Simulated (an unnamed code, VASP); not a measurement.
# Cross-check of GaAs between VASP and the unnamed code, part 2 of 2

One calculation is typed for both programs; each brings its own data sets. How far apart do they land? The structure shown is the end of the unnamed-code relaxation below.

VASP 6.6.1 and the unnamed code.

So far. Step 6 (VASP: single point, PBE, pair 2): The run ends at a pressure of 2.52 GPa.

### Step 7. Side by side

What differs besides the data sets and the points named for the pairs above, as far as they apply: the data sets hold 28 valence electrons in the unnamed code (on its PAW soft_1 files) and 18 in VASP. Total energies have different zeros and are not compared.

The two programs side by side:

| quantity | unnamed code | VASP | difference |
| --- | --- | --- | --- |
| pressure (GPa) | 2.38 | 2.52 | -0.15 |
| gap on the k mesh (eV) | 0.291 | 0.292 | -0.001 |

A gap on the mesh is an upper bound, since the band edges may lie between its points.

### Step 8. The unnamed code: relaxation, PBE

This run makes the geometry at which the two programs are then compared. The cell compared in this pair holds 46.30 Å³, against 45.73 Å³ for the pair before.

The structure compared here is the end of the unnamed-code relaxation.

Contents of input.yaml:

```yaml
crystal:
  lattice:
    - [0.0, 2.8154882368, 2.8968708494]
    - [2.8154882368, 0.0, 2.8968708494]
    - [2.8154882368, 2.8154882368, 0.0]
  atoms:
    - { symbol: Ga, position: [0.0, 0.0, 0.0] }
    - { symbol: As, position: [0.75, 0.75, 0.75] }
  conventional_axes: [[-1, 1, 1], [1, -1, 1], [1, 1, -1]]
kpoints:
  mp_grid: { grid: [12, 12, 12] }
hamiltonian:
  xc: pbe
  pseudopotentials: { kind: paw, paw: { folder: soft_1 } }
scf:
  occupations: { method: gaussian, width: 0.02 }
output:
  forces: true
  stress: true
  eigenvalues: true
relax:
  adjacent_minimum: "off"
  f_tol: 0.001
  max_steps: 60
  cell: { stress_tol: 0.01, fix: [a, b, gamma] }
```

Run with:

```
$ dft run input.yaml --threads 4 --pin off --max-ram 10240MiB --backend cpu --events-out ev --progress --plain --runs-dir out
```

Numbers of over 12 decimals in the logs are rounded to 6 here.

The program printed:

```text
[...]
Crystal: 2 atoms, lattice volume = 45.927 Å³
Basis set: ecut = 420 eV, 909 PW (Γ), exchange–correlation on 60×60×54 points (8 copies of the dense FFT grid, shifted against one another)
Bands: 18, of which v1, the nominal top of the filled ones, is band 14 counted from 1 (13 counted from 0)
Symmetry: 8 space group operations
[...]
k-points: 163 of 1728 (time reversal used)
[...]
k-point 162: bands = [... 10 lower, -2.6454, 0.7670, 5.1746, 5.1746, 9.2707, 9.5040, 17.5642, 17.5642]
--- Relaxed structure (3 steps of the walk, 3 accepted, 1 SCFs on fresh bases) ---
[...]
cell:  # Å, volume = 46.3040 Å³
    - [0, 2.8154882368, 2.920658]
    - [2.8154882368, 0, 2.920658]
    - [2.8154882368, 2.8154882368, 0]
  atoms:
    - { symbol: Ga, position: [0, 0, 0] }
    - { symbol: As, position: [0.750000, 0.750000, 0.750000] }
[key lines of the parts left out:]
SCF converged after 7 iterations
Free energy (F): -8639.859936 eV
Fermi energy:    7.799593 eV
P = ⅓ Tr σ = 1.5266 GPa (15.266 kbar)
```

The job ended after 16 s (4 threads of Arm Neoverse V1, shared host; peak memory 0.49 GiB).

### Step 9. VASP: single point, PBE, pair 3

The same cell, functional, mesh and smearing now go to VASP, with its own data sets.

Contents of INCAR:

```
SYSTEM = GaAs
PREC = Accurate
ENCUT = 500
EDIFF = 1E-06
NELM = 120
ISMEAR = 0
SIGMA = 0.02
LREAL = .FALSE.
ALGO = Normal
GGA = PE
NBANDS = 15
LORBIT = 11
LWAVE = .FALSE.
LCHARG = .FALSE.
ISIF = 2
LASPH = .TRUE.
GGA_COMPAT = .FALSE.
EFERMI = MIDGAP
KPAR = 2
```

Contents of POSCAR:

```
GaAs
1.0
    0.0000000000      2.8154882368      2.9206575952
    2.8154882368      0.0000000000      2.9206575952
    2.8154882368      2.8154882368      0.0000000000
Ga As
1 1
Direct
    0.0000000000      0.0000000000      0.0000000000
    0.7500000000      0.7500000000      0.7500000000
```

Contents of KPOINTS:

```
Automatic mesh
0
Gamma
12 12 12
0 0 0
```

PAW data sets: Ga_d and As (PBE family, release 64).

Run with:

```
$ mpirun -np 2 vasp_std
```

The program printed:

```text
[... set-up lines as in an earlier step ...]
 entering main loop
       N       E                     dE             d eps       ncg     rms          rms(c)
DAV:   1     0.807229525281E+02    0.80723E+02   -0.88535E+03  5018   0.159E+03
DAV:   2    -0.201228332344E+01   -0.82735E+02   -0.79222E+02  5520   0.308E+02
DAV:   3    -0.831591479134E+01   -0.63036E+01   -0.62806E+01  6066   0.679E+01
DAV:   4    -0.841522279258E+01   -0.99308E-01   -0.99292E-01  5933   0.961E+00
[...]
DAV:  10    -0.826185341922E+01   -0.63032E-04   -0.69715E-05  6585   0.849E-02    0.283E-02
DAV:  11    -0.826190480259E+01   -0.51383E-04   -0.74785E-05  5625   0.660E-02    0.342E-03
DAV:  12    -0.826190514549E+01   -0.34290E-06   -0.11175E-06  4856   0.154E-02
   1 F= -.82619051E+01 E0= -.82619051E+01  d E =-.652176E-22
```

From OUTCAR (step 9):

```text
  Total        0.7017078      0.7017078      0.0421591      0.0000000     -0.0000000     -0.0000000
  in kB       24.2800060     24.2800060      1.4587589      0.0000000     -0.0000000     -0.0000000
  external PRESSURE =      16.6729237 kB  Pullay stress =       0.0000000 kB

 POSITION                                       TOTAL-FORCE (eV/Angst)
 -----------------------------------------------------------------------------------
      0.00000      0.00000      0.00000         0.000000      0.000000      0.000000
      4.22323      4.22323      4.38099        -0.000000     -0.000000     -0.000000
 -----------------------------------------------------------------------------------
    total drift:                               -0.000001     -0.000001      0.000002

  FREE ENERGIE OF THE ION-ELECTRON SYSTEM (eV)
  ---------------------------------------------------
  free  energy   TOTEN  =        -8.2619051455 eV

  energy  without entropy=       -8.2619051455  energy(sigma->0) =       -8.26190515

[... 1 part as in an earlier step ...]

[... 2 further parts left out ...]
[key lines of the parts left out:]
E-fermi :   3.9021
```

The run ends at a pressure of 1.67 GPa.

### Step 10. Differences

What differs besides the data sets and the points named for the pairs above, as far as they apply: the data sets hold 28 valence electrons in the unnamed code (on its PAW soft_1 files) and 18 in VASP. Total energies have different zeros and are not compared.

The two programs side by side:

| quantity | unnamed code | VASP | difference |
| --- | --- | --- | --- |
| pressure (GPa) | 1.53 | 1.67 | -0.14 |
| gap on the k mesh (eV) | 0.253 | 0.254 | -0.001 |

A gap on the mesh is an upper bound, since the band edges may lie between its points.

### Step 11. Results

```json
{
 "difference in gap on the k mesh (single point, PBE, pair 1)": "-0.0016 eV",
 "difference in gap on the k mesh (single point, PBE, pair 2)": "-0.0012 eV",
 "difference in gap on the k mesh (single point, PBE, pair 3)": "-8.1e-4 eV"
}
```

The difference in gap on the k mesh is -0.0016 eV (single point, PBE, pair 1), within the 0.08 eV picked in this series as the mark of a large difference. The data sets hold unlike numbers of valence electrons (28 in the unnamed code and 18 in VASP), so part of the differences may come from the potentials. 5 further pairs of this series are not shown here. How closely two codes agree says nothing of how well the functional describes the real material.

[Lines on the potential files, build, host, timing and source positions are cut from VASP's logs without a mark.]

[Logs are printed without paths, hosts, clocks, repeated set-up lines and the standing remarks that a program may print on its own settings, such as how far it seeks lower states.]

[Hosts, paths, dates, database ids (printed as entryN), source tags and the programs' standing remarks are cut or masked in the printed files.]

[VASP runs that did not converge can be left out without a line of their own.]
